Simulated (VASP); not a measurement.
# Shielding tensors and field gradients of CaF2 (Fluorite), part 2 of 3

Wanted: the shieldings and field gradients at the nuclei of CaF2 (Fluorite). The cell is of the fluorite type, one of the forms listed for this formula, which need not be the common one. The start is a cell from a database of measured crystal structures.

VASP 6.6.1, plane waves and PAW; the level of theory is named at each step.

So far. Step 2 (Ground state): The cell has a gap of 7.28 eV on this mesh and a pressure of +2.5 GPa, which holds the misfit of the given cell and coordinates with this functional, and any error of cutoff, mesh and data sets.

**3. Shielding tensors**

This step: chemical shifts by linear response (GIPAW), PBE; plane waves and PAW (Ca_sv, F) (VASP 6.6.1).

LCHIMAG computes the induced currents by linear response. It needs tightly converged orbitals and a cutoff well above the default; LEFG adds the field gradients at no cost.

INCAR reads:

```
SYSTEM = CaF2
PREC = Accurate
ENCUT = 560
EDIFF = 1E-09
NELM = 100
ISMEAR = 0
SIGMA = 0.01
LREAL = .FALSE.
ALGO = Normal
GGA = PE
NBANDS = 18
LWAVE = .FALSE.
LCHARG = .FALSE.
KPAR = 2
LCHIMAG = .TRUE.
LEFG = .TRUE.
DQ = 0.001
ICHIBARE = 1
LNMR_SYM_RED = .TRUE.
```

POSCAR reads:

```
CaF2
1.0
    0.0000000000      2.7310000000      2.7310000000
    2.7310000000      0.0000000000      2.7310000000
    2.7310000000      2.7310000000      0.0000000000
Ca F
1 2
Direct
    0.0000000000      0.0000000000      0.0000000000
    0.7500000000      0.7500000000      0.7500000000
    0.2500000000      0.2500000000      0.2500000000
```

KPOINTS reads:

```
Automatic mesh
0
Gamma
6 6 6
0 0 0
```

PAW data sets: Ca_sv and F (PBE family, release 64).

Launch:

```
mpirun -np 2 vasp_std
```

Log:

```text
[... set-up lines as in an earlier step ...]
 entering main loop
       N       E                     dE             d eps       ncg     rms          rms(c)
DAV:   1     0.227247029458E+03    0.22725E+03   -0.14285E+04   576   0.144E+03
DAV:   2    -0.794837768866E+01   -0.23520E+03   -0.22886E+03   714   0.372E+02
DAV:   3    -0.182895497027E+02   -0.10341E+02   -0.10318E+02   626   0.838E+01
DAV:   4    -0.186292061713E+02   -0.33966E+00   -0.33942E+00   934   0.121E+01
DAV:   5    -0.186330903767E+02   -0.38842E-02   -0.38840E-02   638   0.134E+00    0.802E+00
DAV:   6    -0.173055053646E+02    0.13276E+01   -0.60626E+00   604   0.170E+01    0.305E+00
DAV:   7    -0.173070848832E+02   -0.15795E-02   -0.14869E-01   690   0.360E+00    0.170E+00
DAV:   8    -0.173261641908E+02   -0.19079E-01   -0.39939E-02   686   0.218E+00    0.185E-01
DAV:   9    -0.173295767148E+02   -0.34125E-02   -0.76407E-03   714   0.633E-01    0.136E-01
DAV:  10    -0.173302865877E+02   -0.70987E-03   -0.14353E-03   662   0.304E-01    0.163E-02
DAV:  11    -0.173303082561E+02   -0.21668E-04   -0.57470E-05   692   0.650E-02    0.104E-02
DAV:  12    -0.173303135411E+02   -0.52850E-05   -0.15154E-05   752   0.366E-02    0.414E-03
DAV:  13    -0.173303132738E+02    0.26726E-06   -0.39406E-06   708   0.175E-02    0.474E-03
DAV:  14    -0.173303130694E+02    0.20438E-06   -0.20764E-06   606   0.101E-02    0.374E-04
DAV:  15    -0.173303130958E+02   -0.26357E-07   -0.28310E-08   806   0.168E-03    0.227E-04
DAV:  16    -0.173303130818E+02    0.13965E-07   -0.18020E-09   574   0.376E-04    0.280E-05
DAV:  17    -0.173303130847E+02   -0.28676E-08   -0.31798E-10   492   0.138E-04    0.211E-05
DAV:  18    -0.173303130862E+02   -0.15393E-08   -0.89281E-11   304   0.568E-05    0.623E-06
DAV:  19    -0.173303130864E+02   -0.14825E-09   -0.36631E-11   294   0.315E-05
ion   1
     0.0000000    -0.0000000     0.0000000     0.0000000     0.0000000    -0.0000000
     0.0000398    -0.0000000     0.0000000     0.0000000     0.0000000    -0.0000000
     0.0000548    -0.0000000     0.0000000     0.0000000     0.0000000    -0.0000000
     0.0000754    -0.0000000     0.0000000     0.0000000     0.0000000    -0.0000000
     0.0001039    -0.0000000     0.0000000     0.0000000     0.0000000    -0.0000000

     0.0000000    -0.0000000     0.0000000     0.0000000     0.0000000    -0.0000000
     0.0000398    -0.0000000     0.0000000     0.0000000     0.0000000    -0.0000000
     0.0000548    -0.0000000     0.0000000     0.0000000     0.0000000    -0.0000000
     0.0000754    -0.0000000     0.0000000     0.0000000     0.0000000    -0.0000000
     0.0001039    -0.0000000     0.0000000     0.0000000     0.0000000    -0.0000000

ion   2
     0.0000000     0.0000000     0.0000000    -0.0000000    -0.0000000    -0.0000000
     0.0000310     0.0000000     0.0000000    -0.0000000    -0.0000000    -0.0000000
     0.0000427     0.0000000     0.0000000    -0.0000000    -0.0000000    -0.0000000
     0.0000588     0.0000000     0.0000000    -0.0000000    -0.0000000    -0.0000000
     0.0000810     0.0000000     0.0000000    -0.0000000    -0.0000000    -0.0000000

     0.0000000     0.0000000     0.0000000    -0.0000000    -0.0000000    -0.0000000
     0.0000310     0.0000000     0.0000000    -0.0000000    -0.0000000    -0.0000000
     0.0000427     0.0000000     0.0000000    -0.0000000    -0.0000000    -0.0000000
     0.0000588     0.0000000     0.0000000    -0.0000000    -0.0000000    -0.0000000
     0.0000810     0.0000000     0.0000000    -0.0000000    -0.0000000    -0.0000000

ion   3
     0.0000000     0.0000000    -0.0000000    -0.0000000    -0.0000000    -0.0000000
     0.0000310     0.0000000    -0.0000000    -0.0000000    -0.0000000    -0.0000000
     0.0000427     0.0000000    -0.0000000    -0.0000000    -0.0000000    -0.0000000
     0.0000588     0.0000000    -0.0000000    -0.0000000    -0.0000000    -0.0000000
     0.0000810     0.0000000    -0.0000000    -0.0000000    -0.0000000    -0.0000000

     0.0000000     0.0000000    -0.0000000    -0.0000000    -0.0000000    -0.0000000
     0.0000310     0.0000000    -0.0000000    -0.0000000    -0.0000000    -0.0000000
     0.0000427     0.0000000    -0.0000000    -0.0000000    -0.0000000    -0.0000000
     0.0000588     0.0000000    -0.0000000    -0.0000000    -0.0000000    -0.0000000
     0.0000810     0.0000000    -0.0000000    -0.0000000    -0.0000000    -0.0000000

   1 F= -.17330313E+02 E0= -.17330313E+02  d E =-.871988E-17
DAV:   1    -0.289570462214E+03   -0.28957E+03    0.00000E+00     0   0.000E+00
DAV:   2    -0.289570462214E+03    0.00000E+00    0.00000E+00     0   0.000E+00
BDIR= 1  IDIR= 2  IQ= -1
DAV:   1    -0.579138691906E+03   -0.57914E+03   -0.19233E-02   626   0.124E+00
DAV:   2    -0.579138794318E+03   -0.10241E-03   -0.10241E-03   652   0.241E-01
DAV:   3    -0.579138795972E+03   -0.16546E-05   -0.16545E-05   886   0.195E-02
DAV:   4    -0.579138795984E+03   -0.11702E-07   -0.11720E-07   672   0.129E-03
DAV:   5    -0.579138795984E+03   -0.82082E-10   -0.68723E-10   562   0.819E-05
       N       E                     dE             d eps       ncg     rms
RMM:   1    -0.749403540849E+02   -0.74940E+02   -0.12683E+02   822   0.102E+02
RMM:   2    -0.771952168199E+02   -0.22549E+01   -0.73606E+00  1120   0.115E+01
RMM:   3    -0.773520665679E+02   -0.15685E+00   -0.45517E-01  1138   0.252E+00
RMM:   4    -0.773617646874E+02   -0.96981E-02   -0.36567E-02  1164   0.573E-01
RMM:   5    -0.773622648449E+02   -0.50016E-03   -0.13989E-03  1193   0.117E-01
RMM:   6    -0.773622912938E+02   -0.26449E-04   -0.10820E-04  1174   0.236E-02
RMM:   7    -0.773622928818E+02   -0.15879E-05   -0.47591E-06  1137   0.470E-03
RMM:   8    -0.773622929890E+02   -0.10723E-06   -0.46135E-07  1009   0.116E-03
RMM:   9    -0.773622929972E+02   -0.82200E-08   -0.27508E-08   803   0.294E-04
RMM:  10    -0.773622929978E+02   -0.55861E-09   -0.20795E-09   645   0.973E-05
BDIR= 1  IDIR= 2  IQ=  0
DAV:   1    -0.579140921524E+03   -0.57914E+03   -0.19140E-11   294   0.203E-05
DAV:   2    -0.579140921524E+03    0.27171E-10   -0.12730E-11   294   0.136E-05
       N       E                     dE             d eps       ncg     rms
RMM:   1    -0.749349102804E+02   -0.74935E+02   -0.12683E+02   822   0.102E+02
RMM:   2    -0.771899106891E+02   -0.22550E+01   -0.73686E+00  1120   0.115E+01
RMM:   3    -0.773467029210E+02   -0.15679E+00   -0.45493E-01  1123   0.252E+00
RMM:   4    -0.773564035595E+02   -0.97006E-02   -0.36605E-02  1144   0.575E-01
RMM:   5    -0.773569044169E+02   -0.50086E-03   -0.13966E-03  1140   0.116E-01
RMM:   6    -0.773569307766E+02   -0.26360E-04   -0.10765E-04  1109   0.234E-02
[...]
RLQ:   9    -0.224745374161E+01   -0.23477E-09   -0.10392E-09   571   0.780E-05
BDIR= 3  IDIR= 1  IQ= -1
DAV:   1    -0.579143200224E+03   -0.57914E+03   -0.19617E-02   638   0.124E+00
DAV:   2    -0.579143307154E+03   -0.10693E-03   -0.10693E-03   664   0.246E-01
DAV:   3    -0.579143308839E+03   -0.16845E-05   -0.16845E-05   872   0.192E-02
DAV:   4    -0.579143308852E+03   -0.12606E-07   -0.12641E-07   696   0.140E-03
DAV:   5    -0.579143308852E+03   -0.12756E-09   -0.90843E-10   536   0.963E-05
       N       E                     dE             d eps       ncg     rms
RMM:   1    -0.738459628128E+02   -0.73846E+02   -0.12394E+02   808   0.103E+02
RMM:   2    -0.761430278647E+02   -0.22971E+01   -0.85860E+00  1146   0.122E+01
RMM:   3    -0.763269973166E+02   -0.18397E+00   -0.53863E-01  1150   0.283E+00
RMM:   4    -0.763388256594E+02   -0.11828E-01   -0.47113E-02  1189   0.676E-01
RMM:   5    -0.763394362074E+02   -0.61055E-03   -0.16351E-03  1204   0.138E-01
RMM:   6    -0.763394686837E+02   -0.32476E-04   -0.14017E-04  1219   0.300E-02
RMM:   7    -0.763394707671E+02   -0.20834E-05   -0.58952E-06  1172   0.604E-03
RMM:   8    -0.763394709015E+02   -0.13444E-06   -0.52247E-07  1069   0.139E-03
RMM:   9    -0.763394709107E+02   -0.91925E-08   -0.27924E-08   874   0.333E-04
RMM:  10    -0.763394709112E+02   -0.55593E-09   -0.21499E-09   676   0.986E-05
BDIR= 3  IDIR= 1  IQ=  0
DAV:   1    -0.579140921524E+03   -0.57914E+03   -0.18706E-11   294   0.203E-05
DAV:   2    -0.579140921524E+03   -0.60254E-10   -0.13826E-11   294   0.136E-05
       N       E                     dE             d eps       ncg     rms
RMM:   1    -0.738435754578E+02   -0.73844E+02   -0.12393E+02   808   0.103E+02
RMM:   2    -0.761410270639E+02   -0.22975E+01   -0.85906E+00  1147   0.122E+01
RMM:   3    -0.763250113980E+02   -0.18398E+00   -0.53879E-01  1143   0.283E+00
RMM:   4    -0.763368257978E+02   -0.11814E-01   -0.47074E-02  1167   0.675E-01
RMM:   5    -0.763374350932E+02   -0.60930E-03   -0.16310E-03  1167   0.137E-01
RMM:   6    -0.763374674661E+02   -0.32373E-04   -0.13983E-04  1160   0.297E-02
RMM:   7    -0.763374695367E+02   -0.20706E-05   -0.57679E-06  1094   0.593E-03
RMM:   8    -0.763374696700E+02   -0.13327E-06   -0.52249E-07   986   0.138E-03
RMM:   9    -0.763374696790E+02   -0.90384E-08   -0.26113E-08   785   0.325E-04
RMM:  10    -0.763374696795E+02   -0.50915E-09   -0.19497E-09   613   0.984E-05
BDIR= 3  IDIR= 1  IQ=  1
DAV:   1    -0.579138441107E+03   -0.57914E+03   -0.19608E-02   630   0.124E+00
DAV:   2    -0.579138549637E+03   -0.10853E-03   -0.10853E-03   664   0.247E-01
DAV:   3    -0.579138551469E+03   -0.18323E-05   -0.18323E-05   872   0.201E-02
DAV:   4    -0.579138551481E+03   -0.12490E-07   -0.12539E-07   704   0.139E-03
DAV:   5    -0.579138551481E+03   -0.70486E-10   -0.71407E-10   536   0.876E-05
       N       E                     dE             d eps       ncg     rms
RMM:   1    -0.738409048570E+02   -0.73841E+02   -0.12392E+02   807   0.103E+02
RMM:   2    -0.761386425282E+02   -0.22977E+01   -0.85947E+00  1147   0.122E+01
RMM:   3    -0.763226414049E+02   -0.18400E+00   -0.53903E-01  1149   0.283E+00
RMM:   4    -0.763344441793E+02   -0.11803E-01   -0.47051E-02  1189   0.675E-01
RMM:   5    -0.763350529217E+02   -0.60874E-03   -0.16295E-03  1205   0.137E-01
RMM:   6    -0.763350853611E+02   -0.32439E-04   -0.14026E-04  1220   0.300E-02
RMM:   7    -0.763350874579E+02   -0.20969E-05   -0.59397E-06  1173   0.606E-03
RMM:   8    -0.763350875935E+02   -0.13553E-06   -0.52686E-07  1067   0.140E-03
RMM:   9    -0.763350876028E+02   -0.93100E-08   -0.28446E-08   866   0.334E-04
RMM:  10    -0.763350876033E+02   -0.56404E-09   -0.21803E-09   676   0.997E-05
BDIR= 3  IDIR= 2  IQ= -1
DAV:   1    -0.579138691906E+03   -0.57914E+03   -0.19233E-02   626   0.124E+00
DAV:   2    -0.579138794318E+03   -0.10241E-03   -0.10241E-03   652   0.241E-01
DAV:   3    -0.579138795972E+03   -0.16545E-05   -0.16545E-05   886   0.195E-02
DAV:   4    -0.579138795984E+03   -0.11736E-07   -0.11720E-07   672   0.129E-03
DAV:   5    -0.579138795984E+03   -0.73669E-10   -0.68646E-10   562   0.819E-05
       N       E                     dE             d eps       ncg     rms
RMM:   1    -0.746220906244E+02   -0.74622E+02   -0.12653E+02   800   0.103E+02
RMM:   2    -0.769967336989E+02   -0.23746E+01   -0.85839E+00  1135   0.122E+01
RMM:   3    -0.771804412853E+02   -0.18371E+00   -0.54343E-01  1137   0.285E+00
RMM:   4    -0.771924677504E+02   -0.12026E-01   -0.48776E-02  1178   0.693E-01
RMM:   5    -0.771930936585E+02   -0.62591E-03   -0.17277E-03  1186   0.143E-01
RMM:   6    -0.771931281551E+02   -0.34497E-04   -0.14987E-04  1208   0.313E-02
RMM:   7    -0.771931302091E+02   -0.20540E-05   -0.55763E-06  1148   0.606E-03
RMM:   8    -0.771931303334E+02   -0.12425E-06   -0.50576E-07  1053   0.142E-03
RMM:   9    -0.771931303423E+02   -0.89442E-08   -0.30268E-08   841   0.345E-04
RMM:  10    -0.771931303429E+02   -0.54524E-09   -0.20041E-09   670   0.103E-04
BDIR= 3  IDIR= 2  IQ=  0
DAV:   1    -0.579140921524E+03   -0.57914E+03   -0.19213E-11   294   0.203E-05
DAV:   2    -0.579140921524E+03    0.31832E-10   -0.13398E-11   294   0.136E-05
       N       E                     dE             d eps       ncg     rms
RMM:   1    -0.746275780686E+02   -0.74628E+02   -0.12654E+02   801   0.103E+02
RMM:   2    -0.770021077699E+02   -0.23745E+01   -0.85766E+00  1135   0.122E+01
RMM:   3    -0.771857804729E+02   -0.18367E+00   -0.54332E-01  1129   0.285E+00
RMM:   4    -0.771978185496E+02   -0.12038E-01   -0.48780E-02  1151   0.694E-01
RMM:   5    -0.771984447786E+02   -0.62623E-03   -0.17307E-03  1149   0.143E-01
RMM:   6    -0.771984792285E+02   -0.34450E-04   -0.14964E-04  1151   0.312E-02
RMM:   7    -0.771984812662E+02   -0.20377E-05   -0.54557E-06  1077   0.601E-03
RMM:   8    -0.771984813888E+02   -0.12259E-06   -0.50191E-07   979   0.140E-03
RMM:   9    -0.771984813975E+02   -0.87594E-08   -0.28371E-08   772   0.340E-04
RMM:  10    -0.771984813980E+02   -0.49988E-09   -0.17976E-09   608   0.102E-04
BDIR= 3  IDIR= 2  IQ=  1
DAV:   1    -0.579142896418E+03   -0.57914E+03   -0.19242E-02   634   0.124E+00
DAV:   2    -0.579142997215E+03   -0.10080E-03   -0.10080E-03   652   0.241E-01
DAV:   3    -0.579142998721E+03   -0.15060E-05   -0.15060E-05   886   0.187E-02
DAV:   4    -0.579142998733E+03   -0.11821E-07   -0.11841E-07   664   0.130E-03
DAV:   5    -0.579142998733E+03   -0.69576E-10   -0.88706E-10   562   0.909E-05
       N       E                     dE             d eps       ncg     rms
RMM:   1    -0.746325822531E+02   -0.74633E+02   -0.12655E+02   801   0.103E+02
RMM:   2    -0.770070293454E+02   -0.23744E+01   -0.85691E+00  1132   0.122E+01
RMM:   3    -0.771906759255E+02   -0.18365E+00   -0.54317E-01  1138   0.286E+00
RMM:   4    -0.772027265952E+02   -0.12051E-01   -0.48790E-02  1181   0.695E-01
RMM:   5    -0.772033537255E+02   -0.62713E-03   -0.17351E-03  1188   0.144E-01
RMM:   6    -0.772033882556E+02   -0.34530E-04   -0.14996E-04  1208   0.314E-02
RMM:   7    -0.772033902814E+02   -0.20258E-05   -0.55095E-06  1148   0.604E-03
RMM:   8    -0.772033904039E+02   -0.12253E-06   -0.50193E-07  1055   0.141E-03
RMM:   9    -0.772033904127E+02   -0.88147E-08   -0.29680E-08   851   0.342E-04
RMM:  10    -0.772033904132E+02   -0.53873E-09   -0.19820E-09   671   0.102E-04
       N       E                     dE             d eps       ncg     rms
RLQ:   1    -0.201759415065E+01   -0.20176E+01   -0.18036E+01   906   0.278E+01
RLQ:   2    -0.206011113853E+01   -0.42517E-01   -0.10232E-01   978   0.131E+00
RLQ:   3    -0.206278215112E+01   -0.26710E-02   -0.76532E-03   982   0.225E-01
RLQ:   4    -0.206293884805E+01   -0.15670E-03   -0.42874E-04   999   0.458E-02
RLQ:   5    -0.206294788836E+01   -0.90403E-05   -0.24909E-05   921   0.999E-03
RLQ:   6    -0.206294839416E+01   -0.50579E-06   -0.16765E-06   798   0.218E-03
RLQ:   7    -0.206294842239E+01   -0.28239E-07   -0.88160E-08   654   0.517E-04
RLQ:   8    -0.206294842382E+01   -0.14253E-08   -0.35473E-09   514   0.131E-04
RLQ:   9    -0.206294842396E+01   -0.13513E-09   -0.53878E-10   449   0.628E-05
```

It took 6.3 min on 2 MPI ranks of AMD EPYC 7R43, shared host; peak memory 0.38 GiB.

From OUTCAR (step 3):

```text
The static configuration has the point symmetry O_h .

 Found     16 irreducible k-points:

   ENCUT  =  560.0 eV  41.16 Ry    6.42 a.u.   7.45  7.45  7.45*2*pi/ulx,y,z

   NELECT =      24.0000    total number of electrons

  Total        0.6322678      0.6322678      0.6322678      0.0000000      0.0000000     -0.0000000
  in kB       24.8666088     24.8666088     24.8666088      0.0000000      0.0000000     -0.0000000
  external PRESSURE =      24.8666088 kB  Pullay stress =       0.0000000 kB

  energy-cutoff  :      560.00
  volume of cell :       40.74
      direct lattice vectors                 reciprocal lattice vectors
     0.000000000  2.731000000  2.731000000    -0.183083120  0.183083120  0.183083120
     2.731000000  0.000000000  2.731000000     0.183083120 -0.183083120  0.183083120
     2.731000000  2.731000000  0.000000000     0.183083120  0.183083120 -0.183083120

 POSITION                                       TOTAL-FORCE (eV/Angst)
 -----------------------------------------------------------------------------------
      0.00000      0.00000      0.00000        -0.000000     -0.000000     -0.000000
      4.09650      4.09650      4.09650         0.000000      0.000000     -0.000000
      1.36550      1.36550      1.36550         0.000000     -0.000000      0.000000
 -----------------------------------------------------------------------------------
    total drift:                                0.000000     -0.000000      0.000000

 Electric field gradients after diagonalization (V/A^2)
 (convention: |V_zz| > |V_xx| > |V_yy|)
----------------------------------------------------------------------
 ion       V_xx      V_yy      V_zz     asymmetry (V_yy - V_xx)/ V_zz
----------------------------------------------------------------------
   1       0.000     0.000    -0.001       0.000
   2       0.002     0.002    -0.004       0.000
   3       0.002     0.002    -0.004       0.000
----------------------------------------------------------------------

  ORBITAL MAGNETIC SUSCEPTIBILITY, excluding core contribution
 -------------------------------------------------------------
  Approximate magnetic susceptibility, pGv (10^-6 cm^3/mole)
     1        -22.791081         -0.000000          0.000000
     2         -0.000000        -22.791081         -0.000000
     3          0.000000         -0.000000        -22.791081
 -------------------------------------------------------------
  Approximate magnetic susceptibility, vGv (10^-6 cm^3/mole)
     1        -23.073892         -0.000000          0.000000
     2         -0.000000        -23.073892         -0.000000
     3          0.000000          0.000000        -23.073892

  CSA tensor (J. Mason, Solid State Nucl. Magn. Reson. 2, 285 (1993))
  for chemical shielding  (including the isotropic core contribution)

  BDIR labels direction of applied magnetic field (i.e. B0)
  For BDIR==1, B0 along x-axis, etc.
  Induced field listed along cartesian directions for each BDIR
 ------------------------------------------------------------------------------------------
                 EXCLUDING G=0 CONTRIBUTION              INCLUDING G=0 CONTRIBUTION
 ------------------------------------------------------------------------------------------
  ion  BDIR            X           Y           Z                X           Y           Z
          (   iso_shield        span        skew ) (   iso_shield        span        skew )
 ------------------------------------------------------------------------------------------
    1     1    1126.1106      0.0000     -0.0000        1134.2427      0.0000     -0.0000
          2      -0.0000   1126.1106     -0.0000          -0.0000   1134.2427     -0.0000
          3      -0.0000      0.0000   1126.1106          -0.0000      0.0000   1134.2427
          (    1126.1106      0.0000      0.0000 ) (    1134.2427      0.0000      0.0000 )

    2     1     210.3308     -0.0000     -0.0000         218.4629     -0.0000     -0.0000
          2       0.0000    210.3308     -0.0000           0.0000    218.4629     -0.0000
          3      -0.0000      0.0000    210.3308          -0.0000      0.0000    218.4629
          (     210.3308      0.0000      0.0000 ) (     218.4629      0.0000      0.0000 )

    3     1     210.3308      0.0000     -0.0000         218.4629      0.0000     -0.0000
          2       0.0000    210.3308      0.0000           0.0000    218.4629      0.0000
          3       0.0000      0.0000    210.3308           0.0000      0.0000    218.4629
          (     210.3308      0.0000      0.0000 ) (     218.4629      0.0000      0.0000 )
 ------------------------------------------------------------------------------------------

[... 6 parts as in an earlier step ...]

[... 1 further part left out ...]
```

This step gave:

| Property | Result |
| --- | --- |
| Fermi energy | -0.9142 eV |
| pressure | 2.487 GPa |

Valence and core; the G = 0 term is that of a spherical sample. NMR shielding, by row:

| atom | isotropic shielding (ppm) | span (ppm) | skew | isotropic shielding without the G = 0 term (ppm) |
| --- | --- | --- | --- | --- |
| Ca1 | 1134 | 0 | - | 1126 |
| F2 | 218.5 | 0 | - | 210.3 |
| F3 | 218.5 | 0 | - | 210.3 |

Ordered as |Vzz| ≥ |Vxx| ≥ |Vyy|, the program's way. Electric field gradients, by row:

| atom | Vxx (V/Å²) | Vyy (V/Å²) | Vzz (V/Å²) | asymmetry |
| --- | --- | --- | --- | --- |
| Ca1 | 0 | 0 | -0.001 | - |
| F2 | 0.002 | 0.002 | -0.004 | - |
| F3 | 0.002 | 0.002 | -0.004 | - |

(Continued in part 3 of 3.)

[Lines on the potential files, build, host, timing and source positions are cut from VASP's logs without a mark.]

[Logs are printed without paths, hosts, clocks, repeated set-up lines and the standing remarks that a program may print on its own settings, such as how far it seeks lower states.]

[Hosts, paths, dates, database ids (printed as entryN), source tags and the programs' standing remarks are cut or masked in the printed files.]
